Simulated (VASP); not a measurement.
# La2NCl3 (La2NCl3 (Ibam)) (Ibam) in VASP: single point with PBEsol

Aim: the single point of La2NCl3 (La2NCl3 (Ibam)) with PBEsol.

Everything below comes from runs of VASP 6.6.1. Logs are shortened: lines on timing, memory, paths and dates and some standing lists are left out, and cuts for length are marked.

## (1) The cell of the first run

Symmetry: Ibam, No. 72, orthorhombic system. The conventional cell has a = 6.829 Å, b = 13.701 Å, c = 6.070 Å, α = 90.00°, β = 90.00°, γ = 90.00°. Within 3.1 Å of La (site symmetry m) lie 2 N at 2.34 Å and 4 Cl at 2.88 to 3.00 Å. Within 3.1 Å of N (site symmetry 222) lie 4 La at 2.34 Å and 2 N at 3.03 Å. Cl (site symmetry 222) has 4 La at 2.97 Å and 6 Cl at 3.03 to 3.73 Å and 2 N at 3.41 Å within 3.9 Å. Cl (site symmetry m) has 4 La at 2.88 to 3.34 Å and 2 N at 3.35 Å and 6 Cl at 3.47 to 3.73 Å within 3.8 Å.

## (2) Single point, PBEsol

File INCAR:

```
PREC     = Accurate       # precision mode
ENCUT    = 520            # plane-wave cutoff, eV
EDIFF    = 1E-6           # SCF threshold, eV
ISMEAR   = -1             # smearing method
SIGMA    = 0.01           # smearing width, eV
LREAL    = Auto         
LASPH    = True           # aspherical terms in the spheres
NELM     = 60             # most SCF steps
ALGO     = Normal         # electronic algorithm
ISIF     = 2              # what is computed and relaxed
LWAVE    = False          # write WAVECAR
LCHARG   = True           # write CHGCAR
GGA      = PS             # functional
LELF     = True           # ELF
LVHAR    = True         
NBANDS   = 222            # bands
```

File KPOINTS:

```
Automatic mesh
0
Gamma
  1 1 1
```

File POSCAR:

```
La2NCl3
1.0
    0.0000000000     13.7006521180      6.0695310448
    6.8287928825      0.0000000000      6.0695310448
    6.8287928825     13.7006521180      0.0000000000
La N Cl
16 8 24
Direct
    0.1365413909      0.8634586091      0.4580860851
    0.3865413909      0.1134586091      0.7080860851
    0.6365413909      0.3634586091      0.9580860851
    0.8865413909      0.6134586091      0.2080860851
    0.1134586091      0.3865413909      0.7919139149
    0.3634586091      0.6365413909      0.0419139149
    0.6134586091      0.8865413909      0.2919139149
    0.8634586091      0.1365413909      0.5419139149
    0.0419139149      0.9580860851      0.8634586091
    0.2919139149      0.2080860851      0.1134586091
    0.5419139149      0.4580860851      0.3634586091
    0.7919139149      0.7080860851      0.6134586091
    0.2080860851      0.2919139149      0.3865413909
    0.4580860851      0.5419139149      0.6365413909
    0.7080860851      0.7919139149      0.8865413909
    0.9580860851      0.0419139149      0.1365413909
    0.1250000000      0.1250000000      0.8750000000
    0.3750000000      0.3750000000      0.1250000000
    0.6250000000      0.6250000000      0.3750000000
    0.8750000000      0.8750000000      0.6250000000
    0.1250000000      0.1250000000      0.3750000000
    0.3750000000      0.3750000000      0.6250000000
    0.6250000000      0.6250000000      0.8750000000
    0.8750000000      0.8750000000      0.1250000000
    0.1250000000      0.6250000000      0.3750000000
    0.3750000000      0.8750000000      0.6250000000
    0.6250000000      0.1250000000      0.8750000000
    0.8750000000      0.3750000000      0.1250000000
    0.1250000000      0.6250000000      0.8750000000
    0.3750000000      0.8750000000      0.1250000000
    0.6250000000      0.1250000000      0.3750000000
    0.8750000000      0.3750000000      0.6250000000
    0.0563075394      0.4436924606      0.2478644875
    0.3063075394      0.6936924606      0.4978644875
    0.5563075394      0.9436924606      0.7478644875
    0.8063075394      0.1936924606      0.9978644875
    0.1936924606      0.8063075394      0.0021355125
    0.4436924606      0.0563075394      0.2521355125
    0.6936924606      0.3063075394      0.5021355125
    0.9436924606      0.5563075394      0.7521355125
    0.0021355125      0.9978644875      0.6936924606
    0.2521355125      0.2478644875      0.9436924606
    0.5021355125      0.4978644875      0.1936924606
    0.7521355125      0.7478644875      0.4436924606
    0.2478644875      0.2521355125      0.5563075394
    0.4978644875      0.5021355125      0.8063075394
    0.7478644875      0.7521355125      0.0563075394
    0.9978644875      0.0021355125      0.3063075394
```

Potentials or basis: VASP PAW PBE potentials, release 64 (La, N, Cl).

Started as:

```sh
$ cat potpaw_PBE.64/La/POTCAR potpaw_PBE.64/N/POTCAR potpaw_PBE.64/Cl/POTCAR > POTCAR
$ mpirun -np 1 vasp_gam > vasp.out
```

OUTCAR:

```text
PREC = Accurate
   ENCUT = 520
   EDIFF = 1E-6
   ISMEAR = -1
   LREAL = Auto
   LASPH = True
   NELM = 60
   ISIF = 2
   GGA = PS

 ion  position               nearest neighbor table
   1  0.137  0.863  0.458-  21 2.34  20 2.34  41 2.88  30 2.97  25 2.97  34 3.00   8 3.56
   2  0.387  0.113  0.708-  22 2.34  17 2.34  42 2.88  31 2.97  26 2.97  35 3.00   5 3.56
   3  0.637  0.363  0.958-  23 2.34  18 2.34  43 2.88  32 2.97  27 2.97  36 3.00   6 3.56
   4  0.887  0.613  0.208-  24 2.34  19 2.34  44 2.88  29 2.97  28 2.97  33 3.00   7 3.56
   5  0.113  0.387  0.792-  17 2.34  22 2.34  45 2.88  29 2.97  28 2.97  40 3.00   2 3.56
   6  0.363  0.637  0.042-  18 2.34  23 2.34  46 2.88  30 2.97  25 2.97  37 3.00   3 3.56
[... 8 lines left out ...]
  15  0.708  0.792  0.887-  23 2.34  20 2.34  40 2.88  30 2.97  27 2.97  47 3.00  12 3.56
  16  0.958  0.042  0.137-  24 2.34  17 2.34  37 2.88  31 2.97  28 2.97  48 3.00   9 3.56
  17  0.125  0.125  0.875-   5 2.34   9 2.34   2 2.34  16 2.34
  18  0.375  0.375  0.125-   6 2.34  10 2.34   3 2.34  13 2.34
  19  0.625  0.625  0.375-   7 2.34  11 2.34   4 2.34  14 2.34
  20  0.875  0.875  0.625-   8 2.34  12 2.34   1 2.34  15 2.34
  21  0.125  0.125  0.375-   1 2.34  13 2.34  10 2.34   8 2.34
  22  0.375  0.375  0.625-   2 2.34  14 2.34  11 2.34   5 2.34
[... 8 lines left out ...]
  31  0.625  0.125  0.375-   2 2.97   7 2.97  11 2.97  16 2.97
  32  0.875  0.375  0.625-   3 2.97   8 2.97  12 2.97  13 2.97
  33  0.056  0.444  0.248-  10 2.88   4 3.00
  34  0.306  0.694  0.498-  11 2.88   1 3.00
  35  0.556  0.944  0.748-  12 2.88   2 3.00
  36  0.806  0.194  0.998-   9 2.88   3 3.00
  37  0.194  0.806  0.002-  16 2.88   6 3.00
  38  0.444  0.056  0.252-  13 2.88   7 3.00
[... 8 lines left out ...]
  47  0.748  0.752  0.056-   7 2.88  15 3.00
  48  0.998  0.002  0.306-   8 2.88  16 3.00

  LATTYP: Found a face centered orthorhombic cell.
 ALAT       =    12.1390620896
 B/A-ratio  =     1.1250939870
 C/A-ratio  =     2.2572834733

  Lattice vectors:

 A1 = (   6.8287928825,  13.7006521180,   0.0000000000)
 A2 = (   0.0000000000,  13.7006521180,   6.0695310448)
 A3 = (   6.8287928825,   0.0000000000,   6.0695310448)

Analysis of symmetry for initial positions (statically):
=====================================================================
 Subroutine PRICEL returns following result:

  LATTYP: Found a body centered orthorhombic cell.
 ALAT       =     6.0695310448
 B/A-ratio  =     1.1250939870
 C/A-ratio  =     2.2572834733

  Lattice vectors:

 A1 = (   3.4143964412,   6.8503260590,  -3.0347655224)
 A2 = (  -3.4143964412,   6.8503260590,   3.0347655224)
 A3 = (   3.4143964412,  -6.8503260590,   3.0347655224)

   4 primitive cells build up your supercell.

 Routine SETGRP: Setting up the symmetry group for a
 face centered orthorhombic supercell.

 Subroutine GETGRP returns: Found  8 space group operations
 (whereof  4 operations were pure point group operations)
 out of a pool of  8 trial point group operations.

The static configuration has the point symmetry C_2h.
 The point group associated with its full space group is D_2h.

Analysis of symmetry for dynamics (positions and initial velocities):
=====================================================================
 Subroutine PRICEL returns following result:

  LATTYP: Found a body centered orthorhombic cell.
 ALAT       =     6.0695310448
 B/A-ratio  =     1.1250939870
 C/A-ratio  =     2.2572834733

  Lattice vectors:

 A1 = (   3.4143964412,   6.8503260590,  -3.0347655224)
 A2 = (  -3.4143964412,   6.8503260590,   3.0347655224)
 A3 = (   3.4143964412,  -6.8503260590,   3.0347655224)

   4 primitive cells build up your supercell.

 Routine SETGRP: Setting up the symmetry group for a
 face centered orthorhombic supercell.

 Subroutine GETGRP returns: Found  8 space group operations
 (whereof  4 operations were pure point group operations)
 out of a pool of  8 trial point group operations.

The dynamic configuration has the point symmetry C_2h.
 The point group associated with its full space group is D_2h.

 Subroutine INISYM returns: Found  8 space group operations
 (whereof  4 operations are pure point group operations),
 and found     4 'primitive' translations

----------------------------------------------------------------------------------------

                                     Primitive cell

  volume of cell :     283.9294

  direct lattice vectors                    reciprocal lattice vectors
     3.414396441  6.850326059 -3.034765522     0.146438766  0.072989226  0.000000000
    -3.414396441  6.850326059  3.034765522     0.000000000  0.072989226  0.164757375
     3.414396441 -6.850326059  3.034765522     0.146438766 -0.000000000  0.164757375

  length of vectors
     8.233764142  8.233764142  8.233764142     0.163620718  0.180201053  0.220429818

  position of ions in fractional coordinates (direct lattice)
     0.916172170  0.594627476  0.321544694
     0.083827830  0.405372524  0.678455306
     0.726917218  0.905372524  0.821544694
     0.273082782  0.094627476  0.178455306
     0.000000000  0.250000000  0.250000000
     0.000000000  0.750000000  0.750000000
     0.500000000  0.250000000  0.750000000
     0.500000000  0.750000000  0.250000000
     0.995728975  0.804172027  0.191556948
     0.004271025  0.195827973  0.808443052
     0.387384921  0.695827973  0.691556948
     0.612615079  0.304172027  0.308443052

  ion indices of the primitive-cell ions
   primitive index   ion index
                 1           1
                 2           8
                 3          12
                 4          16
                 5          20
                 6          21
                 7          25
                 8          30
                 9          34
                10          38
                11          41
                12          48

----------------------------------------------------------------------------------------

 KPOINTS: Automatic mesh

Automatic generation of k-mesh.
 Grid dimensions read from file:
 generate k-points for:    1    1    1

 Generating k-lattice:

  Cartesian coordinates                     Fractional coordinates (reciprocal lattice)
    -0.073219383  0.036494613  0.082378687     1.000000000  0.000000000  0.000000000
     0.073219383 -0.036494613  0.082378687    -0.000000000  1.000000000 -0.000000000
     0.073219383  0.036494613 -0.082378687     0.000000000  0.000000000  1.000000000

  Length of vectors
     0.116099883  0.116099883  0.116099883

  Shift w.r.t. Gamma in fractional coordinates (k-lattice)
     0.000000000  0.000000000  0.000000000

 Subroutine IBZKPT returns following result:
 ===========================================

 Found      1 irreducible k-points:

 Following reciprocal coordinates:
            Coordinates               Weight
  0.000000  0.000000  0.000000      1.000000
   k-points           NKPTS =      1   k-points in BZ     NKDIM =      1   number of bands    NBANDS=    222
   number of dos      NEDOS =    301   number of ions     NIONS =     48
   total plane-waves  NPLWV = 940800
   dimension x,y,z NGX =   112 NGY =   70 NGZ =  120
   dimension x,y,z NGXF=   224 NGYF=  140 NGZF=  240
   ions per type =              16   8  24
   NGX,Y,Z   is equivalent  to a cutoff of  12.43, 12.74, 13.03 a.u.
   NGXF,Y,Z  is equivalent  to a cutoff of  24.85, 25.47, 26.06 a.u.
 SYSTEM =  unknown system
   PREC   = accura    normal or accurate (medium, high low for compatibility)
   ISTART =      0    job   : 0-new  1-cont  2-samecut
   ICHARG =      2    charge: 1-file 2-atom 10-const
   ISPIN  =      1    spin polarized calculation?
   LNONCOLLINEAR =      F non collinear calculations
   LSORBIT =      F    spin-orbit coupling
   LASPH  =      T    aspherical Exc in radial PAW
   ENCUT  =  520.0 eV  38.22 Ry    6.18 a.u.  27.86 16.99 28.46*2*pi/ulx,y,z
   NELM   =     60;   NELMIN=  2; NELMDL= -5     # of ELM steps
   EDIFF  = 0.1E-05   stopping-criterion for ELM
   LREAL  =      T    real-space projection
   EDIFFG = 0.1E-04   stopping-criterion for IOM
   NSW    =      0    number of steps for IOM
   IBRION =     -1    ionic relax: 0-MD 1-quasi-New 2-CG
   NFREE  =      0    steps in history (QN), initial steepest desc. (CG)
   ISIF   =      2    stress and relaxation
   ISYM   =      2    0-nonsym 1-usesym 2-fastsym
   POTIM  = 0.5000    time-step for ionic-motion
   TEBEG  =    0.0;   TEEND  =   0.0 temperature during run
   PSTRESS=    0.0 pullay stress
   NELECT =     384.0000    total number of electrons
   NUPDOWN=      -1.0000    fix difference up-down
   EMIN   =  10.00;   EMAX   =-10.00  energy-range for DOS
   EFERMI =   0.00;   METHOD = LEGACY
   ISMEAR =    -1;   SIGMA  =   0.01  broadening in eV -4-tet -1-fermi 0-gaus
   EFERMI_NEDOS =   21; number of points for ismear=-14 and -15
   IALGO  =     38    algorithm
   IMIX   =      4    mixing-type and parameters
     AMIX     =   0.40;   BMIX     =  1.00
     AMIX_MAG =   1.60;   BMIX_MAG =  1.00
  volume/ion in A,a.u.               =      23.66       159.67
  Fermi-wavevector in a.u.,A,eV,Ry     =   1.140500  2.155232 17.697633  1.300739
  Thomas-Fermi vector in A             =   2.277202
   LORBIT       =      0    0 simple, 1 ext, 2 COOP (PROOUT), +10 PAW based schemes
   GGA     = PS    functional components
   LHFCALC =     F    Hartree Fock is set to
   AEXX    =    0.0000 exact exchange contribution
   IVDW    =     0    specifies the selected vdW correction
   LEPSILON=     F    determine dielectric tensor
   LRPA    =     F    only Hartree local field effects (RPA)
 non-spin polarized calculation
  energy-cutoff  :      520.00
  volume of cell :     1135.72
 maximum number of plane-waves:     15267
 NGX is ok and might be reduce to   112
   NGX = 55   NGY = 33   NGZ = 57

 number of electron     384.0000015 magnetization

 Free energy of the ion-electron system (eV)
  ---------------------------------------------------
  ext. energy  EPLUGINS =         0.00000000
  ---------------------------------------------------
  free energy    TOTEN  =      -309.45616017 eV

  energy without entropy =     -309.45616017  energy(sigma->0) =     -309.45616017

 E-fermi :   4.8418     XC(G=0):  -9.5323

 val. band max:        4.4994800347   @ k =   0.0000   0.0000   0.0000
 cond. band min:       7.7733763573   @ k =   0.0000   0.0000   0.0000
 fundamental gap:      3.2738963225
 Fermi energy:         4.8417509946

 k-point     1 :       0.0000    0.0000    0.0000
  band No.  band energies     occupation
      1     -26.2359      2.00000
      2     -26.2332      2.00000
      3     -26.1766      2.00000
      4     -26.1766      2.00000
      5     -26.1766      2.00000
      6     -26.1766      2.00000
[... 196 lines left out ...]
    203       8.3685      0.00000
    204       8.3685      0.00000
 [bands above 204 left out]

------------------------ aborting loop because EDIFF is reached ----------------------------------------

  FORCE on cell =-STRESS in cart. coord.  units (eV):
  Direction    XX          YY          ZZ          XY          YZ          ZX
  --------------------------------------------------------------------------------------
  -------------------------------------------------------------------------------------
  Total        2.2721505     -2.5609831      2.3543624     -0.0000000      0.0000000      0.0000000
  in kB        3.2053641     -3.6128255      3.3213420     -0.0000000      0.0000000      0.0000000
  external PRESSURE =       0.9712935 kB  Pullay stress =       0.0000000 kB

 VOLUME and BASIS-vectors are now :
 -----------------------------------------------------------------------------
  energy-cutoff  :      520.00
  volume of cell :     1135.72
      direct lattice vectors                 reciprocal lattice vectors
     0.000000000 13.700652118  6.069531045    -0.073219383  0.036494613  0.082378687
     6.828792883  0.000000000  6.069531045     0.073219383 -0.036494613  0.082378687
     6.828792883 13.700652118  0.000000000     0.073219383  0.036494613 -0.082378687

 POSITION                                       TOTAL-FORCE (eV/Angst)
 -----------------------------------------------------------------------------------
      9.02456      8.14678      6.06953         0.056089     -0.074532     -0.000000
      5.61016     14.99711      3.03477         0.056089     -0.074532     -0.000000
      9.02456     21.84744      6.06953         0.056089     -0.074532     -0.000000
      5.61016     14.99711      9.10430         0.056089     -0.074532     -0.000000
      8.04743     12.40419      3.03477        -0.056089      0.074532     -0.000000
      4.63303      5.55387      6.06953        -0.056089      0.074532     -0.000000
[... 40 lines left out ...]
      5.52069     11.01768      9.10430         0.029937     -0.006950     -0.000000
      2.10629     17.86801      6.06953         0.029937     -0.006950     -0.000000
 -----------------------------------------------------------------------------------
    total drift:                                0.000000     -0.000000      0.000000

  FREE ENERGIE OF THE ION-ELECTRON SYSTEM (eV)
  ---------------------------------------------------
  free  energy   TOTEN  =      -309.4561601742 eV

  energy  without entropy=     -309.4561601742  energy(sigma->0) =     -309.45616017
```

Wall time 23 min (1 thread of Intel Xeon Platinum 8488C (Sapphire Rapids), shared host); peak memory 1.7 GiB.

What came out:

* Free energy: -309.4562 eV
* Pressure: 0.1 GPa
* Largest force: 0.093 eV/Å
* Band gap on the k mesh: 3.27 eV

Forces on the atoms (eV/Å):
```
La   0.056 -0.075  0.000
La   0.056 -0.075  0.000
La   0.056 -0.075  0.000
La   0.056 -0.075  0.000
La  -0.056  0.075  0.000
La  -0.056  0.075  0.000
La  -0.056  0.075  0.000
La  -0.056  0.075  0.000
La   0.056  0.075  0.000
La   0.056  0.075  0.000
La   0.056  0.075  0.000
La   0.056  0.075  0.000
La  -0.056 -0.075  0.000
La  -0.056 -0.075  0.000
La  -0.056 -0.075  0.000
La  -0.056 -0.075  0.000
N    0.000  0.000  0.000
N    0.000  0.000  0.000
N    0.000  0.000  0.000
N    0.000  0.000  0.000
N    0.000  0.000  0.000
N    0.000  0.000  0.000
N    0.000  0.000  0.000
N    0.000  0.000  0.000
Cl   0.000  0.000  0.000
Cl   0.000  0.000  0.000
Cl   0.000  0.000  0.000
Cl   0.000  0.000  0.000
Cl   0.000  0.000  0.000
Cl   0.000  0.000  0.000
Cl   0.000  0.000  0.000
Cl   0.000  0.000  0.000
Cl  -0.030 -0.007  0.000
Cl  -0.030 -0.007  0.000
Cl  -0.030 -0.007  0.000
Cl  -0.030 -0.007  0.000
Cl   0.030  0.007  0.000
Cl   0.030  0.007  0.000
Cl   0.030  0.007  0.000
Cl   0.030  0.007  0.000
Cl  -0.030  0.007  0.000
Cl  -0.030  0.007  0.000
Cl  -0.030  0.007  0.000
Cl  -0.030  0.007  0.000
Cl   0.030 -0.007  0.000
Cl   0.030 -0.007  0.000
Cl   0.030 -0.007  0.000
Cl   0.030 -0.007  0.000
```

Levels at points of the mesh, in eV from the valence-band top:
| k point | band 189 | band 190 | band 191 | band 192 | band 193 | band 194 | band 195 | band 196 |
| --- | --- | --- | --- | --- | --- | --- | --- | --- |
| (0.00, 0.00, 0.00) | -0.32 | -0.12 | -0.11 | 0.00 | 3.27 | 3.42 | 3.43 | 3.44 |

Caveat: the k points lie up to 0.73 Å⁻¹ apart; the PAW data sets were made with another functional, which shifts forces and pressure a little; spin-orbit coupling is left out, which moves the levels of the heavy elements.
